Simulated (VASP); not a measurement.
# ZrPbO3 (P4/mmm) in VASP: notebook

Runs on ZrPbO3. Level: PBEsol. Tasks: single point.

Program: VASP 6.6.1. These are calculated values, not measurements. Logs are shortened: lines on timing, memory, paths and dates and some standing lists are left out, and cuts for length are marked.

## (1) The cell of the first run

The structure is tetragonal, space group P4/mmm (No. 123). The conventional cell has a = 4.041 Å, b = 4.041 Å, c = 4.377 Å, α = 90.00°, β = 90.00°, γ = 90.00°. Within 2.7 Å of Zr (site symmetry 4/mmm) lie 6 O at 2.02 to 2.19 Å. Pb (site symmetry 4/mmm) has 12 O at 2.86 to 2.98 Å and 8 Zr at 3.60 Å within 3.8 Å. O (site symmetry mmm) has 2 Zr at 2.02 Å within 2.7 Å. O (site symmetry 4/mmm) has 2 Zr at 2.19 Å and 4 Pb at 2.86 Å within 2.9 Å.

## (2) Single point, PBEsol (strain -0.040 along x and y, +0.040 along z)

File INCAR:

```
PREC     = Accurate       # precision mode
ENCUT    = 520            # plane-wave cutoff, eV
EDIFF    = 1E-6           # SCF threshold, eV
ISMEAR   = 0              # smearing method
SIGMA    = 0.05           # smearing width, eV
LREAL    = False          # projectors in reciprocal space
LASPH    = True           # aspherical terms in the spheres
NELM     = 80             # most SCF steps
ALGO     = Normal         # electronic algorithm
ISIF     = 2              # what is computed and relaxed
LWAVE    = False          # write WAVECAR
LCHARG   = False          # write CHGCAR
GGA      = PS             # functional
NBANDS   = 30             # bands
```

File KPOINTS:

```
Automatic mesh
0
Gamma
  6 6 6
```

File POSCAR:

```
ZrPbO3
1.0
    4.0405756800      0.0000000000      0.0000000000
    0.0000000000      4.0405756800      0.0000000000
    0.0000000000      0.0000000000      4.3772903200
Zr Pb O
1 1 3
Direct
    0.0000000000      0.0000000000      0.0000000000
    0.5000000000      0.5000000000      0.5000000000
    0.5000000000      0.0000000000      0.0000000000
    0.0000000000      0.0000000000      0.5000000000
    0.0000000000      0.5000000000      0.0000000000
```

Potentials or basis: VASP PAW PBE potentials, release 64 (Zr_sv, Pb_d, O).

On the command line:

```
cat potpaw_PBE.64/Zr_sv/POTCAR potpaw_PBE.64/Pb_d/POTCAR potpaw_PBE.64/O/POTCAR > POTCAR
mpirun -np 1 vasp_std > vasp.out
```

OUTCAR:

```text
PREC = Accurate
   ENCUT = 520
   EDIFF = 1E-6
   ISMEAR = 0
   LREAL = False
   LASPH = True
   NELM = 80
   ISIF = 2
   GGA = PS

 ion  position               nearest neighbor table
   1  0.000  0.000  0.000-   3 2.02   5 2.02   5 2.02   3 2.02   4 2.19   4 2.19   2 3.60   2 3.60
                             2 3.60   2 3.60   2 3.60   2 3.60   2 3.60   2 3.60
   2  0.500  0.500  0.500-   4 2.86   4 2.86   4 2.86   4 2.86   5 2.98   3 2.98   3 2.98   3 2.98
                             5 2.98   5 2.98   5 2.98   3 2.98   1 3.60   1 3.60   1 3.60   1 3.60
   3  0.500  0.000  0.000-   1 2.02   1 2.02   2 2.98   2 2.98   2 2.98   2 2.98
   4  0.000  0.000  0.500-   1 2.19   1 2.19   2 2.86   2 2.86   2 2.86   2 2.86
   5  0.000  0.500  0.000-   1 2.02   1 2.02   2 2.98   2 2.98   2 2.98   2 2.98

  LATTYP: Found a simple tetragonal cell.
 ALAT       =     4.0405756800
 C/A-ratio  =     1.0833333333

  Lattice vectors:

 A1 = (   4.0405756800,   0.0000000000,   0.0000000000)
 A2 = (   0.0000000000,   4.0405756800,   0.0000000000)
 A3 = (   0.0000000000,   0.0000000000,   4.3772903200)

Analysis of symmetry for initial positions (statically):
=====================================================================
 Subroutine PRICEL returns:
 Original cell was already a primitive cell.

 Routine SETGRP: Setting up the symmetry group for a
 simple tetragonal supercell.

 Subroutine GETGRP returns: Found 16 space group operations
 (whereof 16 operations were pure point group operations)
 out of a pool of 16 trial point group operations.

The static configuration has the point symmetry D_4h.

Analysis of symmetry for dynamics (positions and initial velocities):
=====================================================================
 Subroutine PRICEL returns:
 Original cell was already a primitive cell.

 Routine SETGRP: Setting up the symmetry group for a
 simple tetragonal supercell.

 Subroutine GETGRP returns: Found 16 space group operations
 (whereof 16 operations were pure point group operations)
 out of a pool of 16 trial point group operations.

The dynamic configuration has the point symmetry D_4h.

 Subroutine INISYM returns: Found 16 space group operations
 (whereof 16 operations are pure point group operations),
 and found     1 'primitive' translations

----------------------------------------------------------------------------------------

                                     Primitive cell
[... 97 lines left out ...]
   EDIFF  = 0.1E-05   stopping-criterion for ELM
   LREAL  =      F    real-space projection
   EDIFFG = 0.1E-04   stopping-criterion for IOM
   NSW    =      0    number of steps for IOM
   IBRION =     -1    ionic relax: 0-MD 1-quasi-New 2-CG
   NFREE  =      0    steps in history (QN), initial steepest desc. (CG)
   ISIF   =      2    stress and relaxation
   ISYM   =      2    0-nonsym 1-usesym 2-fastsym
   POTIM  = 0.5000    time-step for ionic-motion
   TEBEG  =    0.0;   TEEND  =   0.0 temperature during run
   PSTRESS=    0.0 pullay stress
   NELECT =      44.0000    total number of electrons
   NUPDOWN=      -1.0000    fix difference up-down
   EMIN   =  10.00;   EMAX   =-10.00  energy-range for DOS
   EFERMI =   0.00;   METHOD = LEGACY
   ISMEAR =     0;   SIGMA  =   0.05  broadening in eV -4-tet -1-fermi 0-gaus
   EFERMI_NEDOS =   21; number of points for ismear=-14 and -15
   IALGO  =     38    algorithm
   IMIX   =      4    mixing-type and parameters
     AMIX     =   0.40;   BMIX     =  1.00
     AMIX_MAG =   1.60;   BMIX_MAG =  1.00
  volume/ion in A,a.u.               =      14.29        96.45
  Fermi-wavevector in a.u.,A,eV,Ry     =   1.392713  2.631847 26.390551  1.939651
  Thomas-Fermi vector in A             =   2.516430
   LORBIT       =      0    0 simple, 1 ext, 2 COOP (PROOUT), +10 PAW based schemes
   GGA     = PS    functional components
   LHFCALC =     F    Hartree Fock is set to
   AEXX    =    0.0000 exact exchange contribution
   IVDW    =     0    specifies the selected vdW correction
   LEPSILON=     F    determine dielectric tensor
   LRPA    =     F    only Hartree local field effects (RPA)
 non-spin polarized calculation
 Gauss-broadening in eV      SIGMA  =   0.05
  energy-cutoff  :      520.00
  volume of cell :       71.46
 maximum number of plane-waves:      1948
   NGX = 15   NGY = 15   NGZ = 17

 number of electron      43.9999982 magnetization

 Free energy of the ion-electron system (eV)
  ---------------------------------------------------
  ext. energy  EPLUGINS =         0.00000000
  ---------------------------------------------------
  free energy    TOTEN  =       -40.89172765 eV

  energy without entropy =      -40.89172765  energy(sigma->0) =      -40.89172765

 E-fermi :   5.7309     XC(G=0): -11.2430

 val. band max:        5.4849276521   @ k =   0.5000   0.5000   0.0000
 cond. band min:       7.4850206224   @ k =   0.5000   0.0000   0.0000
 fundamental gap:      2.0000929703
 Fermi energy:         5.7308717847

 k-point     1 :       0.0000    0.0000    0.0000
  band No.  band energies     occupation
      1     -41.4014      2.00000
      2     -19.6907      2.00000
      3     -19.6907      2.00000
      4     -19.5794      2.00000
      5     -11.4196      2.00000
      6     -11.0527      2.00000
[... 781 lines left out ...]
     29      14.2767      0.00000
     30      16.1725      0.00000

 [... further k-points ...]

------------------------ aborting loop because EDIFF is reached ----------------------------------------

  FORCE on cell =-STRESS in cart. coord.  units (eV):
  Direction    XX          YY          ZZ          XY          YZ          ZX
  --------------------------------------------------------------------------------------
  -------------------------------------------------------------------------------------
  Total        2.8577451      2.8577451     -4.5135684      0.0000000      0.0000000      0.0000000
  in kB       64.0681566     64.0681566   -101.1902739      0.0000000      0.0000000      0.0000000
  external PRESSURE =       8.9820131 kB  Pullay stress =       0.0000000 kB

 VOLUME and BASIS-vectors are now :
 -----------------------------------------------------------------------------
  energy-cutoff  :      520.00
  volume of cell :       71.46
      direct lattice vectors                 reciprocal lattice vectors
     4.040575680  0.000000000  0.000000000     0.247489486  0.000000000  0.000000000
     0.000000000  4.040575680  0.000000000     0.000000000  0.247489486  0.000000000
     0.000000000  0.000000000  4.377290320     0.000000000  0.000000000  0.228451834

 POSITION                                       TOTAL-FORCE (eV/Angst)
 -----------------------------------------------------------------------------------
      0.00000      0.00000      0.00000         0.000000      0.000000      0.000000
      2.02029      2.02029      2.18865         0.000000      0.000000      0.000000
      2.02029      0.00000      0.00000         0.000000      0.000000      0.000000
      0.00000      0.00000      2.18865         0.000000      0.000000      0.000000
      0.00000      2.02029      0.00000         0.000000      0.000000      0.000000
 -----------------------------------------------------------------------------------
    total drift:                                0.000000     -0.000000      0.000000

  FREE ENERGIE OF THE ION-ELECTRON SYSTEM (eV)
  ---------------------------------------------------
  free  energy   TOTEN  =       -40.8917276513 eV

  energy  without entropy=      -40.8917276513  energy(sigma->0) =      -40.89172765
```

OSZICAR:

```text
N       E                     dE             d eps       ncg     rms          rms(c)
DAV:   1     0.530669205237E+03    0.53067E+03   -0.22977E+04  2400   0.168E+03
DAV:   2     0.161004537983E+02   -0.51457E+03   -0.48289E+03  2624   0.477E+02
DAV:   3    -0.452985403834E+02   -0.61399E+02   -0.58978E+02  3004   0.165E+02
DAV:   4    -0.485496208978E+02   -0.32511E+01   -0.32419E+01  3886   0.351E+01
DAV:   5    -0.486422768834E+02   -0.92656E-01   -0.92612E-01  3288   0.479E+00    0.314E+01
DAV:   6    -0.412037690358E+02    0.74385E+01   -0.35642E+01  3266   0.391E+01    0.126E+01
DAV:   7    -0.409813957731E+02    0.22237E+00   -0.29294E+00  3030   0.104E+01    0.976E+00
DAV:   8    -0.409070118662E+02    0.74384E-01   -0.50916E-01  3556   0.690E+00    0.237E+00
DAV:   9    -0.408913970016E+02    0.15615E-01   -0.83227E-02  3354   0.216E+00    0.666E-01
DAV:  10    -0.408916833804E+02   -0.28638E-03   -0.11521E-02  3372   0.957E-01    0.534E-01
DAV:  11    -0.408917461776E+02   -0.62797E-04   -0.18024E-03  3288   0.374E-01    0.975E-02
DAV:  12    -0.408917230032E+02    0.23174E-04   -0.19318E-04  3186   0.156E-01    0.263E-02
DAV:  13    -0.408917268507E+02   -0.38474E-05   -0.28915E-05  3338   0.432E-02    0.141E-02
DAV:  14    -0.408917280046E+02   -0.11539E-05   -0.61445E-06  2912   0.308E-02    0.506E-03
DAV:  15    -0.408917276513E+02    0.35328E-06   -0.40102E-07  1752   0.775E-03
   1 F= -.40891728E+02 E0= -.40891728E+02  d E =-.807769E-14
```

stdout:

```text
POSCAR found type information on POSCAR ZrPbO
 POSCAR found :  3 types and       5 ions
 scaLAPACK will be used
 -----------------------------------------------------------------------------
|                                                                             |
|                                                                             |
|     You enforced a specific xc type in the INCAR file but a different       |
|     I HOPE YOU KNOW WHAT YOU ARE DOING!                                     |
|                                                                             |
 -----------------------------------------------------------------------------

 LDA part: xc-table for (Slater+PW92), standard interpolation
 POSCAR, INCAR and KPOINTS ok, starting setup
 FFT: planning ... GRIDC
 FFT: planning ... GRID_SOFT
 FFT: planning ... GRID
 WAVECAR not read
 entering main loop
```

Run time: 49 s. Hardware: 1 thread of AMD EPYC 9R45 (Zen 5), shared host; peak memory 0.2 GiB.

What came out:

- Free energy: -40.8917 eV
- Pressure: 0.9 GPa
- Band gap on the k mesh: 2.00 eV, indirect (least direct gap 2.04 eV)

Levels at points of the mesh, in eV from the valence-band top:
| k point | band 19 | band 20 | band 21 | band 22 | band 23 | band 24 | band 25 | band 26 |
| --- | --- | --- | --- | --- | --- | --- | --- | --- |
| (0.00, 0.00, 0.00) | -1.14 | -0.70 | -0.40 | -0.40 | 3.49 | 3.49 | 3.67 | 5.92 |
| (0.50, 0.00, 0.00) | -1.45 | -0.75 | -0.47 | -0.04 | 2.00 | 3.56 | 4.73 | 5.14 |
| (0.50, 0.50, 0.00) | -2.54 | -2.30 | -1.20 | 0.00 | 3.73 | 4.53 | 4.53 | 6.09 |
| (0.00, 0.00, 0.50) | -1.44 | -0.44 | -0.44 | -0.44 | 2.45 | 3.69 | 4.74 | 4.74 |
| (0.50, 0.00, 0.50) | -1.85 | -1.61 | -0.71 | -0.17 | 3.91 | 4.25 | 4.40 | 5.20 |
| (0.50, 0.50, 0.50) | -3.45 | -0.35 | -0.35 | -0.02 | 5.48 | 5.52 | 5.52 | 6.97 |

Caveat: the cell differs from its parent crystal (strain -0.040 along x and y, +0.040 along z); the PAW data sets were made with another functional, which shifts forces and pressure a little; spin-orbit coupling is left out, which moves the levels of the heavy elements.

## (3) Single point, PBEsol (strain -0.040 along x and y, +0.080 along z)

File INCAR:

```
SYSTEM = ZrPbO3
ALGO = Normal ; EDIFF = 1E-7
ENCUT = 520 ; GGA = PS
ISIF = 2 ; ISMEAR = 0
LASPH = .True. ; LCHARG = .False.
LREAL = .False. ; LWAVE = .False.
NBANDS = 30 ; NELM = 100
PREC = Accurate ; SIGMA = 0.05
```

File KPOINTS:

```
k-points
0
Gamma
  6 6 6
  0 0 0
```

POSCAR: that of step 2 with these lines changed.

```diff
@@ -4,3 +4,3 @@
     0.0000000000      4.0405756800      0.0000000000
-    0.0000000000      0.0000000000      4.3772903200
+    0.0000000000      0.0000000000      4.5456476400
 Zr Pb O
```

Potentials or basis: VASP PAW PBE potentials, release 64 (Zr_sv, Pb_d, O).

On the command line:

```
cat potpaw_PBE.64/Zr_sv/POTCAR potpaw_PBE.64/Pb_d/POTCAR potpaw_PBE.64/O/POTCAR > POTCAR
mpirun -np 1 vasp_std > vasp.out
```

Wall time 61 s (1 thread of AMD EPYC 9R45 (Zen 5), shared host); peak memory 0.2 GiB.

Results (log left out):

* Free energy: -40.6652 eV
* Pressure: -3.3 GPa
* Band gap on the k mesh: 1.76 eV, indirect (least direct gap 1.87 eV)

Stress tensor (GPa, compression positive):
```
  3.21   0.00   0.00
  0.00   3.21   0.00
  0.00   0.00 -16.19
```

Levels at points of the mesh, in eV from the valence-band top:
```tsv
k point	band 20	band 21	band 22	band 23	band 24	band 25
(0.00, 0.00, 0.00)	-0.81	-0.47	-0.47	3.33	3.33	3.58
(0.50, 0.00, 0.00)	-0.86	-0.54	-0.11	1.76	3.41	4.37
(0.50, 0.50, 0.00)	-2.63	-1.37	0.00	3.40	4.40	4.40
(0.00, 0.00, 0.50)	-0.71	-0.50	-0.50	2.37	3.59	4.37
(0.50, 0.00, 0.50)	-1.69	-0.78	-0.22	3.51	3.93	4.33
(0.50, 0.50, 0.50)	-0.55	-0.55	-0.01	5.12	5.27	5.27
```

Caveat: the cell differs from its parent crystal (strain -0.040 along x and y, +0.080 along z); the PAW data sets were made with another functional, which shifts forces and pressure a little; spin-orbit coupling is left out, which moves the levels of the heavy elements. A k mesh can miss the band edges.

[end of part 1 of 2]
